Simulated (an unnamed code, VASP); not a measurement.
# Ge3N4 (P31c): VASP beside the unnamed code, part 2 of 3

Wanted: the spread between two codes on one cell, functional and k mesh. Of the first pair: The structure shown is the start of the unnamed-code relaxation below; VASP solves that cell, so the two are compared at the walk's first step.

VASP 6.6.1 and the unnamed code.

So far: Starting point; the unnamed code: relaxation, PBE.

## (3) VASP: single point, PBE, start cell, pair 1

Level of this step: PBE; plane waves and PAW (Ge_d, N) (VASP).

The same cell, functional, mesh and smearing now go to VASP, with its own data sets.

Lines of VASP's logs that name or quote its potential files are left out.

INCAR

```
SYSTEM = Ge3N4
PREC = Accurate
ENCUT = 520
EDIFF = 1E-06
NELM = 120
ISMEAR = -1
SIGMA = 0.01
LREAL = .FALSE.
ALGO = Normal
GGA = PE
NBANDS = 144
LORBIT = 11
LWAVE = .FALSE.
LCHARG = .FALSE.
ISIF = 2
LASPH = .TRUE.
GGA_COMPAT = .FALSE.
EFERMI = MIDGAP
KPAR = 4
```

POSCAR

```
Ge3N4
1.0
    8.2233710000      0.0000000000      0.0000000000
   -4.1116860000      7.1216480000      0.0000000000
    0.0000000000      0.0000000000      5.9459740000
Ge N
12 16
Direct
    0.1676206375      0.2533698832      0.0237227744
    0.4886020175      0.5709870743      0.7269123612
    0.2533699947      0.1676205260      0.5237227744
    0.0823852696      0.5113980734      0.7269123612
    0.9176149328      0.4290129051      0.2269123612
    0.8323795649      0.0857493469      0.5237227744
    0.7466302077      0.9142506325      0.0237227744
    0.5113981849      0.0823851581      0.2269123612
    0.4290130166      0.9176148213      0.7269123612
    0.9142507440      0.7466300962      0.5237227744
    0.5709871858      0.4886019060      0.2269123612
    0.0857494584      0.8323794534      0.0237227744
    0.6801240665      0.9968247361      0.7701533845
    0.0031753548      0.6832992086      0.7701533845
    0.6116261955      0.6564359748      0.9992386445
    0.0448099920      0.3883738954      0.9992386445
    0.3198761359      0.3167007708      0.2701533845
    0.9551902104      0.3435640046      0.4992386445
    0.6832993202      0.0031752433      0.2701533845
    0.0000001012      0.9999999897      0.0244334234
    0.3435641161      0.9551900989      0.9992386445
    0.3167008823      0.3198760244      0.7701533845
    0.9968248476      0.6801239550      0.2701533845
    0.6564360863      0.6116260840      0.4992386445
    0.0000001012      0.9999999897      0.5244334234
    0.6666667679      0.3333333230      0.1654906328
    0.3883740069      0.0448098805      0.4992386445
    0.3333334345      0.6666666564      0.6654906328
```

KPOINTS

```
Automatic mesh
0
Gamma
4 4 5
0 0 0
```

Potentials, in the order of the species: Ge_d and N (PBE family, release 64).

On the command line:

```sh
mpirun -np 4 vasp_std
```

Numbers of over 12 decimals in the logs are rounded to 6 here.

What it wrote:

```text
[banner, memory and clock lines left out]
running    4 mpi-ranks, on    1 nodes
 distrk:  each k-point on    1 cores,    4 groups
 distr:  one band on    1 cores,    1 groups

 POSCAR found type information on POSCAR GeN
 POSCAR found :  2 types and      28 ions
|                                                                             |
|               ----> ADVICE to this user running VASP <----                  |
|                                                                             |
|     You have a (more or less) 'large supercell' and for larger cells it     |
|     might be more efficient to use real-space projection operators.         |
|     Therefore, try LREAL= Auto in the INCAR file.                           |
|     Mind: For very accurate calculation, you might also keep the            |
|     reciprocal projection scheme (i.e. LREAL=.FALSE.).                      |
|                                                                             |

 LDA part: xc-table for (Slater+PW92), standard interpolation
 POSCAR, INCAR and KPOINTS ok, starting setup
 FFT: planning ... GRIDC
 FFT: planning ... GRID_SOFT
 FFT: planning ... GRID
 WAVECAR not read
 entering main loop
       N       E                     dE             d eps       ncg     rms          rms(c)
DAV:   1     0.535649947952E+04    0.53565E+04   -0.88538E+04  5168   0.456E+03
DAV:   2     0.121323111397E+04   -0.41433E+04   -0.39079E+04  4032   0.137E+03
DAV:   3    -0.194536281713E+02   -0.12327E+04   -0.11746E+04  4272   0.361E+02
DAV:   4    -0.208311207349E+03   -0.18886E+03   -0.18548E+03  4536   0.152E+02
DAV:   5    -0.219951369025E+03   -0.11640E+02   -0.11517E+02  4960   0.380E+01    0.332E+01
DAV:   6    -0.187981715278E+03    0.31970E+02   -0.12051E+02  5960   0.560E+01    0.118E+01
DAV:   7    -0.188589454165E+03   -0.60774E+00   -0.12488E+01  4904   0.102E+01    0.745E+00
DAV:   8    -0.188498113500E+03    0.91341E-01   -0.11062E+00  5544   0.827E+00    0.163E+00
DAV:   9    -0.188465629730E+03    0.32484E-01   -0.31671E-01  5488   0.438E+00    0.422E-01
DAV:  10    -0.188469194268E+03   -0.35645E-02   -0.29516E-02  6352   0.217E+00    0.263E-01
DAV:  11    -0.188471365974E+03   -0.21717E-02   -0.10151E-02  4696   0.552E-01    0.805E-02
DAV:  12    -0.188471495746E+03   -0.12977E-03   -0.13375E-03  5192   0.365E-01    0.330E-02
DAV:  13    -0.188471553235E+03   -0.57489E-04   -0.21824E-04  5408   0.145E-01    0.152E-02
DAV:  14    -0.188471568239E+03   -0.15005E-04   -0.71406E-05  5432   0.686E-02    0.703E-03
DAV:  15    -0.188471571188E+03   -0.29484E-05   -0.20310E-05  5152   0.354E-02    0.360E-03
DAV:  16    -0.188471571810E+03   -0.62193E-06   -0.27161E-06  3232   0.144E-02
   1 F= -.18847157E+03 E0= -.18847157E+03  d E =0.000000E+00
```

Hardware: 4 MPI ranks of Intel Xeon Platinum 8559C (Emerald Rapids), shared host.

Parts of OUTCAR (step 3):

```text
ion  position               nearest neighbor table
   1  0.168  0.253  0.024-  17 1.83  20 1.84  16 1.84  22 1.85
   2  0.489  0.571  0.727-  28 1.84  24 1.84  22 1.85  15 1.85
   3  0.253  0.168  0.524-  22 1.83  25 1.84  27 1.84  17 1.85
   4  0.082  0.511  0.727-  28 1.84  18 1.84  14 1.85  16 1.85
   5  0.918  0.429  0.227-  26 1.84  16 1.84  23 1.85  18 1.85
   6  0.832  0.086  0.524-  13 1.83  25 1.84  18 1.84  19 1.85
   7  0.747  0.914  0.024-  19 1.83  20 1.84  15 1.84  13 1.85
   8  0.511  0.082  0.227-  26 1.84  21 1.84  19 1.85  27 1.85
   9  0.429  0.918  0.727-  28 1.84  27 1.84  13 1.85  21 1.85
  10  0.914  0.747  0.524-  14 1.83  25 1.84  24 1.84  23 1.85
  11  0.571  0.489  0.227-  26 1.84  15 1.84  17 1.85  24 1.85
  12  0.086  0.832  0.024-  23 1.83  20 1.84  21 1.84  14 1.85
  13  0.680  0.997  0.770-   6 1.83   7 1.85   9 1.85
  14  0.003  0.683  0.770-  10 1.83  12 1.85   4 1.85
  15  0.612  0.656  0.999-  11 1.84   7 1.84   2 1.85
  16  0.045  0.388  0.999-   5 1.84   1 1.84   4 1.85
  17  0.320  0.317  0.270-   1 1.83   3 1.85  11 1.85
  18  0.955  0.344  0.499-   4 1.84   6 1.84   5 1.85
  19  0.683  0.003  0.270-   7 1.83   6 1.85   8 1.85
  20  0.000  1.000  0.024-   1 1.84   7 1.84  12 1.84
  21  0.344  0.955  0.999-   8 1.84  12 1.84   9 1.85
  22  0.317  0.320  0.770-   3 1.83   1 1.85   2 1.85
  23  0.997  0.680  0.270-  12 1.83  10 1.85   5 1.85
  24  0.656  0.612  0.499-   2 1.84  10 1.84  11 1.85
  25  0.000  1.000  0.524-   3 1.84  10 1.84   6 1.84
  26  0.667  0.333  0.165-   8 1.84   5 1.84  11 1.84
  27  0.388  0.045  0.499-   9 1.84   3 1.84   8 1.85
  28  0.333  0.667  0.665-   4 1.84   9 1.84   2 1.84

  LATTYP: Found a hexagonal cell.
 ALAT       =     8.2233710000
 C/A-ratio  =     0.7230579771

 Subroutine GETGRP returns: Found  6 space group operations
 (whereof  3 operations were pure point group operations)

The static configuration has the point symmetry C_3 .
 The point group associated with its full space group is C_3v.

 Found     14 irreducible k-points:

   k-points           NKPTS =     14   k-points in BZ     NKDIM =     14   number of bands    NBANDS=    144

   dimension x,y,z NGX =    64 NGY =   64 NGZ =   48
   dimension x,y,z NGXF=   128 NGYF=  128 NGZF=   96

   ENCUT  =  520.0 eV  38.22 Ry    6.18 a.u.  15.29 15.29 11.06*2*pi/ulx,y,z

   NELECT =     248.0000    total number of electrons

 k-points in reciprocal lattice and weights: Automatic mesh
   0.00000000  0.00000000  0.00000000       0.013
   0.25000000  0.00000000  0.00000000       0.075
   0.50000000  0.00000000  0.00000000       0.038
   0.25000000  0.25000000  0.00000000       0.075
   0.00000000  0.00000000  0.20000000       0.025
   0.25000000  0.00000000  0.20000000       0.150
   0.50000000  0.00000000  0.20000000       0.075
   0.25000000  0.25000000  0.20000000       0.075
  -0.25000000  0.50000000  0.20000000       0.075
[...]
0.25000000  0.25000000  0.40000000       0.075
  -0.25000000  0.50000000  0.40000000       0.075

 average (electrostatic) potential at core
       1 -74.0869       2 -73.9643       3 -74.0870       4 -73.9643       5 -73.9643
       6 -74.0870       7 -74.0869       8 -73.9643       9 -73.9643      10 -74.0870
      11 -73.9643      12 -74.0870      13 -62.9232      14 -62.9232      15 -62.9485
      16 -62.9485      17 -62.9232      18 -62.9485      19 -62.9232      20 -62.9948
      21 -62.9485      22 -62.9232      23 -62.9232      24 -62.9485      25 -62.9947
      26 -62.6055      27 -62.9485      28 -62.6055

 E-fermi :   6.0354

 k-point     1 :       0.0000    0.0000    0.0000
  band No.  band energies     occupation
    ...
    120       4.2629      2.00000
    121       4.2630      2.00000
    122       4.3038      2.00000
    123       4.4684      2.00000
    124       4.8542      2.00000
    125       7.1745      0.00000
    126       8.7724      0.00000
    127       8.7724      0.00000
    128       8.8636      0.00000
    129       8.8636      0.00000
    ...

 k-point     2 :       0.2500    0.0000    0.0000
  band No.  band energies     occupation
    ...
    120       4.1900      2.00000
    121       4.2528      2.00000
    122       4.3088      2.00000
    123       4.4317      2.00000
    124       4.8751      2.00000
    125       7.7350      0.00000
    126       8.6910      0.00000
    127       8.8895      0.00000
    128       8.9415      0.00000
    129       8.9981      0.00000
    ...

 k-point     3 :       0.5000    0.0000    0.0000
  band No.  band energies     occupation
    ...
    120       4.1798      2.00000
    121       4.2124      2.00000
    122       4.2912      2.00000
    123       4.3814      2.00000
    124       4.8963      2.00000
    125       8.4399      0.00000
    126       8.6495      0.00000
    127       8.8236      0.00000
    128       8.8709      0.00000
    129       9.1255      0.00000
    ...

  Total       11.0542204     11.0542198     11.1882983     -0.0000008     -0.0000000      0.0000000
  in kB       50.8610484     50.8610457     51.4779480     -0.0000036     -0.0000000      0.0000000
  external PRESSURE =      51.0666807 kB  Pullay stress =       0.0000000 kB

  energy-cutoff  :      520.00
  volume of cell :      348.22
      direct lattice vectors                 reciprocal lattice vectors
     8.223371000  0.000000000  0.000000000     0.121604631  0.070208477  0.000000000
    -4.111686000  7.121648000  0.000000000     0.000000000  0.140416937  0.000000000
     0.000000000  0.000000000  5.945974000     0.000000000  0.000000000  0.168181025

 POSITION                                       TOTAL-FORCE (eV/Angst)
 -----------------------------------------------------------------------------------
      0.33663      1.80441      0.14105        -0.037874      0.002657      0.005771
      1.67024      4.06637      4.32220         0.040166      0.064248     -0.007737
      1.39435      1.19373      3.11404         0.021238     -0.031472      0.005771
     -1.42522      3.64200      4.32220         0.035558     -0.066909     -0.007737
      5.78192      3.05528      1.34921         0.040166     -0.064248     -0.007737
      6.49239      0.61068      3.11404         0.016636      0.034128      0.005771
      2.38071      6.51097      0.14105         0.016636     -0.034128      0.005771
      3.86668      0.58672      1.34921        -0.075724     -0.002661     -0.007737
     -0.24501      6.53493      4.32220        -0.075724      0.002661     -0.007737
      4.44831      5.31724      3.11404        -0.037874     -0.002657      0.005771
      2.68646      3.47965      1.34921         0.035558      0.066909     -0.007737
     -2.71733      5.92791      0.14105         0.021238      0.031472      0.005771
      1.49428      7.09903      4.57931        -0.013024      0.068673      0.035565
     -2.78340      4.86622      4.57931        -0.052960     -0.045616      0.035565
      2.33057      4.67491      5.94145         0.032923     -0.009159      0.017905
     -1.22838      2.76586      5.94145        -0.024394     -0.023933      0.017905
      1.32829      2.25543      1.60633        -0.052960      0.045616      0.035565
      6.44226      2.44674      2.96846         0.032923      0.009159      0.017905
      5.60597      0.02261      1.60633        -0.013024     -0.068673      0.035565
     -4.11169      7.12165      0.14528         0.000000      0.000000      0.008079
     -1.10219      6.80253      5.94145        -0.008529      0.033092      0.017905
      1.28912      2.27804      4.57931         0.065984     -0.023057      0.035565
      5.40080      4.84360      1.60633         0.065984      0.023057      0.035565
      2.88330      4.35579      2.96846        -0.024394      0.023933      0.017905
     -4.11169      7.12165      3.11827         0.000000     -0.000000      0.008079
      4.11169      2.37388      0.98400         0.000000      0.000000     -0.162590
      3.00950      0.31912      2.96846        -0.008529     -0.033092      0.017905
      0.00000      4.74777      3.95699         0.000000      0.000000     -0.162590
 -----------------------------------------------------------------------------------
    total drift:                               -0.008251      0.000522      0.000402

  FREE ENERGIE OF THE ION-ELECTRON SYSTEM (eV)
  ---------------------------------------------------
  free  energy   TOTEN  =      -188.4715718096 eV

  energy  without entropy=     -188.4715718096  energy(sigma->0) =     -188.47157181

 total charge
# of ion       s       p       d       tot
------------------------------------------
    1        1.002   1.356  10.369  12.727
    2        1.004   1.338  10.358  12.700
    3        1.002   1.356  10.369  12.727
    4        1.004   1.338  10.358  12.700
    5        1.004   1.338  10.358  12.700
    6        1.002   1.356  10.369  12.727
    7        1.002   1.356  10.369  12.727
    8        1.004   1.338  10.358  12.700
    9        1.004   1.338  10.358  12.700
   10        1.002   1.356  10.369  12.727
   11        1.004   1.338  10.358  12.700
   12        1.002   1.356  10.369  12.727
   13        1.220   2.600   0.000   3.820
   14        1.220   2.600   0.000   3.820
   15        1.219   2.586   0.000   3.805
   16        1.219   2.586   0.000   3.805
   17        1.220   2.600   0.000   3.820
   18        1.219   2.586   0.000   3.805
   19        1.220   2.600   0.000   3.820
   20        1.218   2.605   0.000   3.823
   21        1.219   2.586   0.000   3.805
   22        1.220   2.600   0.000   3.820
   23        1.220   2.600   0.000   3.820
   24        1.219   2.586   0.000   3.805
   25        1.218   2.605   0.000   3.823
   26        1.233   2.576   0.000   3.809
   27        1.219   2.586   0.000   3.805
   28        1.233   2.576   0.000   3.809
--------------------------------------------------
tot         31.576  57.637 124.363 213.576

[... 3 further parts left out ...]
```

The run ends at a pressure of 5.11 GPa, with forces up to 0.16 eV/Å.

## (4) Side by side

Known differences besides the potentials themselves: the cutoff is 420 eV in the unnamed code and 520 eV in VASP. Total energies have different zeros and are not compared.

Forces on 7 of the 28 atoms, those with the largest forces and the largest differences (eV/Å; atoms numbered as in POSCAR):

| atom | unnamed code x, y, z | VASP x, y, z |
| --- | --- | --- |
| N13 | -0.020, 0.077, 0.047 | -0.013, 0.069, 0.036 |
| N14 | -0.057, -0.056, 0.047 | -0.053, -0.046, 0.036 |
| N17 | -0.057, 0.056, 0.047 | -0.053, 0.046, 0.036 |
| N19 | -0.020, -0.077, 0.047 | -0.013, -0.069, 0.036 |
| N22 | 0.077, -0.022, 0.047 | 0.066, -0.023, 0.036 |
| N26 | 0.000, 0.000, -0.189 | 0.000, 0.000, -0.163 |
| N28 | 0.000, 0.000, -0.189 | 0.000, 0.000, -0.163 |

The forces differ by 6.6 meV/Å r.m.s., which is 16.1 % of the r.m.s. force of 0.041 eV/Å (both taken over all components).

## (5) the unnamed code: relaxation, PBE

This run makes the geometry at which the two programs are then compared. The cell compared in this pair holds 358.70 Å³, against 348.22 Å³ for the pair before.

The structure compared here is the end of the unnamed-code relaxation.

This is the run of step 2 again, met here at its other cell.

(Part 2 of 3 ends here.)

[Lines on the potential files, build, host, timing and source positions are cut from VASP's logs without a mark.]

[Logs are printed without paths, hosts, clocks, repeated set-up lines and the standing remarks that a program may print on its own settings, such as how far it seeks lower states.]

[Hosts, paths, dates, database ids (printed as entryN), source tags and the programs' standing remarks are cut or masked in the printed files.]

[VASP runs that did not converge can be left out without a line of their own.]
